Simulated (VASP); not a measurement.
# MgI2 in VASP: single point with RPBE

Aim: the single point of MgI2 with RPBE.

Program: VASP 6.6.1. These are calculated values, not measurements. Logs are shortened: lines on timing, memory, paths and dates and some standing lists are left out, and cuts for length are marked.

## Step 1: The cell of the first run

The cell holds a slab with vacuum, 9 atoms: a = 4.140 Å, b = 4.140 Å, c = 32.200 Å, α = 90.00°, β = 90.00°, γ = 120.00°.

## Step 2: Single point, RPBE

Input file INCAR:

```
ALGO = Normal
EDIFF = 1E-6
ENCUT = 520
GGA = RP
ISIF = 2
ISMEAR = -1
LASPH = True
LCHARG = False
LREAL = False
LWAVE = False
NBANDS = 34
NELM = 100
PREC = Accurate
SIGMA = 0.02
```

Input file KPOINTS:

```
k-points
0
Gamma
  6 6 1
```

Input file POSCAR:

```
MgI2
1.0
    4.1400000002      0.0000000000      0.0000000000
   -2.0700000001      3.5853451718      0.0000000000
    0.0000000000      0.0000000000     32.2000000000
I Mg
6 3
Direct
    0.3333333333      0.6666666667      0.7452138907
    0.6666666667      0.3333333333      0.6451819664
    0.3333333333      0.6666666667      0.5498430594
    0.6666666667      0.3333333333      0.4501569406
    0.3333333333      0.6666666667      0.3548180336
    0.6666666667      0.3333333333      0.2547861093
    0.0000000000      0.0000000000      0.6951619835
    0.0000000000      0.0000000000      0.5000000000
    0.0000000000      0.0000000000      0.3048380165
```

Potentials or basis: VASP PAW PBE potentials, release 64 (I, Mg).

Started as:

```
$ cat potpaw_PBE.64/I/POTCAR potpaw_PBE.64/Mg/POTCAR > POTCAR
$ mpirun -np 1 vasp_std > vasp.out
```

OUTCAR:

```text
EDIFF = 1E-6
   ENCUT = 520
   GGA = RP
   ISIF = 2
   ISMEAR = -1
   LASPH = True
   LREAL = False
   NELM = 100
   PREC = Accurate

 ion  position               nearest neighbor table
   1  0.333  0.667  0.745-   7 2.88   7 2.88   7 2.88
   2  0.667  0.333  0.645-   7 2.88   7 2.88   7 2.88
   3  0.333  0.667  0.550-   8 2.88   8 2.88   8 2.88
   4  0.667  0.333  0.450-   8 2.88   8 2.88   8 2.88
   5  0.333  0.667  0.355-   9 2.88   9 2.88   9 2.88
   6  0.667  0.333  0.255-   9 2.88   9 2.88   9 2.88
   7  0.000  0.000  0.695-   2 2.88   2 2.88   2 2.88   1 2.88   1 2.88   1 2.88
   8  0.000  0.000  0.500-   3 2.88   4 2.88   3 2.88   4 2.88   4 2.88   3 2.88
   9  0.000  0.000  0.305-   5 2.88   5 2.88   5 2.88   6 2.88   6 2.88   6 2.88

  LATTYP: Found a hexagonal cell.
 ALAT       =     4.1400000002
 C/A-ratio  =     7.7777777774

  Lattice vectors:

 A1 = (   4.1400000002,   0.0000000000,   0.0000000000)
 A2 = (  -2.0700000001,   3.5853451718,   0.0000000000)
 A3 = (   0.0000000000,   0.0000000000,  32.2000000000)

Analysis of symmetry for initial positions (statically):
=====================================================================
 Subroutine PRICEL returns:
 Original cell was already a primitive cell.

 Routine SETGRP: Setting up the symmetry group for a
 hexagonal supercell.

 Subroutine GETGRP returns: Found 12 space group operations
 (whereof 12 operations were pure point group operations)
 out of a pool of 24 trial point group operations.

The static configuration has the point symmetry D_3d.

Analysis of symmetry for dynamics (positions and initial velocities):
=====================================================================
 Subroutine PRICEL returns:
 Original cell was already a primitive cell.

 Routine SETGRP: Setting up the symmetry group for a
 hexagonal supercell.

 Subroutine GETGRP returns: Found 12 space group operations
 (whereof 12 operations were pure point group operations)
 out of a pool of 24 trial point group operations.

The dynamic configuration has the point symmetry D_3d.

 Subroutine INISYM returns: Found 12 space group operations
 (whereof 12 operations are pure point group operations),
 and found     1 'primitive' translations

----------------------------------------------------------------------------------------
[... 93 lines left out ...]
   IBRION =     -1    ionic relax: 0-MD 1-quasi-New 2-CG
   NFREE  =      0    steps in history (QN), initial steepest desc. (CG)
   ISIF   =      2    stress and relaxation
   ISYM   =      2    0-nonsym 1-usesym 2-fastsym
   POTIM  = 0.5000    time-step for ionic-motion
   TEBEG  =    0.0;   TEEND  =   0.0 temperature during run
   PSTRESS=    0.0 pullay stress
   NELECT =      48.0000    total number of electrons
   NUPDOWN=      -1.0000    fix difference up-down
   EMIN   =  10.00;   EMAX   =-10.00  energy-range for DOS
   EFERMI =   0.00;   METHOD = LEGACY
   ISMEAR =    -1;   SIGMA  =   0.02  broadening in eV -4-tet -1-fermi 0-gaus
   EFERMI_NEDOS =   21; number of points for ismear=-14 and -15
   IALGO  =     38    algorithm
   IMIX   =      4    mixing-type and parameters
     AMIX     =   0.40;   BMIX     =  1.00
     AMIX_MAG =   1.60;   BMIX_MAG =  1.00
  volume/ion in A,a.u.               =      53.11       358.38
  Fermi-wavevector in a.u.,A,eV,Ry     =   0.760956  1.437998  7.878507  0.579054
  Thomas-Fermi vector in A             =   1.860089
   LORBIT       =      0    0 simple, 1 ext, 2 COOP (PROOUT), +10 PAW based schemes
   GGA     = RP    functional components
   LHFCALC =     F    Hartree Fock is set to
   AEXX    =    0.0000 exact exchange contribution
   IVDW    =     0    specifies the selected vdW correction
   LEPSILON=     F    determine dielectric tensor
   LRPA    =     F    only Hartree local field effects (RPA)
 non-spin polarized calculation
  energy-cutoff  :      520.00
  volume of cell :      477.96
 maximum number of plane-waves:     12929
 NGX is ok and might be reduce to    32
   NGX = 15   NGY = 15   NGZ =119

 number of electron      48.0000003 magnetization

 Free energy of the ion-electron system (eV)
  ---------------------------------------------------
  ext. energy  EPLUGINS =         0.00000000
  ---------------------------------------------------
  free energy    TOTEN  =       -20.47936756 eV

  energy without entropy =      -20.47936756  energy(sigma->0) =      -20.47936756

 E-fermi :  -0.0288     XC(G=0):  -5.3345

 val. band max:       -0.4924606924   @ k =   0.0000   0.0000   0.0000
 cond. band min:       3.0380579162   @ k =   0.5000   0.0000   0.0000
 fundamental gap:      3.5305186086
 Fermi energy:        -0.0287925523

 k-point     1 :       0.0000    0.0000    0.0000
  band No.  band energies     occupation
      1     -12.9375      2.00000
      2     -12.8058      2.00000
      3     -12.6702      2.00000
      4     -12.2872      2.00000
      5     -12.1093      2.00000
      6     -11.9882      2.00000
[... 248 lines left out ...]
     33       6.7794      0.00000
     34       6.9110      0.00000

------------------------ aborting loop because EDIFF is reached ----------------------------------------

  FORCE on cell =-STRESS in cart. coord.  units (eV):
  Direction    XX          YY          ZZ          XY          YZ          ZX
  --------------------------------------------------------------------------------------
  -------------------------------------------------------------------------------------
  Total        7.0429520      7.0429520      9.4806206     -0.0000000      0.0000000     -0.0000000
  in kB       23.6090289     23.6090289     31.7804590     -0.0000000      0.0000000     -0.0000000
  external PRESSURE =      26.3328390 kB  Pullay stress =       0.0000000 kB

 VOLUME and BASIS-vectors are now :
 -----------------------------------------------------------------------------
  energy-cutoff  :      520.00
  volume of cell :      477.96
      direct lattice vectors                 reciprocal lattice vectors
     4.140000000  0.000000000  0.000000000     0.241545894  0.139456587  0.000000000
    -2.070000000  3.585345172  0.000000000     0.000000000  0.278913174  0.000000000
     0.000000000  0.000000000 32.200000000     0.000000000  0.000000000  0.031055901

 POSITION                                       TOTAL-FORCE (eV/Angst)
 -----------------------------------------------------------------------------------
     -0.00000      2.39023     23.99589        -0.000000      0.000000      0.590386
      2.07000      1.19512     20.77486        -0.000000      0.000000     -0.092551
     -0.00000      2.39023     17.70495        -0.000000      0.000000      0.122277
      2.07000      1.19512     14.49505         0.000000      0.000000     -0.122277
     -0.00000      2.39023     11.42514         0.000000      0.000000      0.092551
      2.07000      1.19512      8.20411         0.000000     -0.000000     -0.590386
      0.00000      0.00000     22.38422        -0.000000      0.000000      0.049790
      0.00000      0.00000     16.10000        -0.000000      0.000000     -0.000000
      0.00000      0.00000      9.81578         0.000000      0.000000     -0.049790
 -----------------------------------------------------------------------------------
    total drift:                               -0.000000      0.000000     -0.000000

  FREE ENERGIE OF THE ION-ELECTRON SYSTEM (eV)
  ---------------------------------------------------
  free  energy   TOTEN  =       -20.4793675579 eV

  energy  without entropy=      -20.4793675579  energy(sigma->0) =      -20.47936756
```

OSZICAR:

```text
N       E                     dE             d eps       ncg     rms          rms(c)
DAV:   1     0.319112425076E+03    0.31911E+03   -0.15957E+04   476   0.106E+03
DAV:   2     0.196768566379E+02   -0.29944E+03   -0.28537E+03   704   0.171E+02
DAV:   3    -0.192189497172E+02   -0.38896E+02   -0.38668E+02   608   0.668E+01
[... 13 lines left out ...]
DAV:  17    -0.204793598388E+02   -0.12242E-04   -0.14786E-06   452   0.448E-03    0.222E-03
DAV:  18    -0.204793609297E+02   -0.10909E-05   -0.20751E-07   430   0.173E-03    0.332E-03
DAV:  19    -0.204793641958E+02   -0.32661E-05   -0.93659E-08   370   0.143E-03    0.187E-03
DAV:  20    -0.204793671849E+02   -0.29891E-05   -0.21951E-07   388   0.145E-03    0.232E-03
DAV:  21    -0.204793675579E+02   -0.37294E-06   -0.29066E-08   410   0.101E-03
   1 F= -.20479368E+02 E0= -.20479368E+02  d E =-.331767E-11
```

Run time: 2.1 min. Hardware: 1 thread of AMD EPYC 9R45 (Zen 5), shared host; peak memory 0.54 GiB.

Results:

```
Free energy            : -20.4794 eV
Largest force          : 0.590 eV/Å
Band gap on the k mesh : 3.53 eV, indirect (least direct gap 3.93 eV)
```

Forces on the atoms (eV/Å):
```
I    0.000  0.000  0.590
I    0.000  0.000 -0.093
I    0.000  0.000  0.122
I    0.000  0.000 -0.122
I    0.000  0.000  0.093
I    0.000  0.000 -0.590
Mg   0.000  0.000  0.050
Mg   0.000  0.000  0.000
Mg   0.000  0.000 -0.050
```

Caveat: the PAW data sets were made with another functional, which shifts forces and pressure a little; spin-orbit coupling is left out, which moves the levels of the heavy elements.
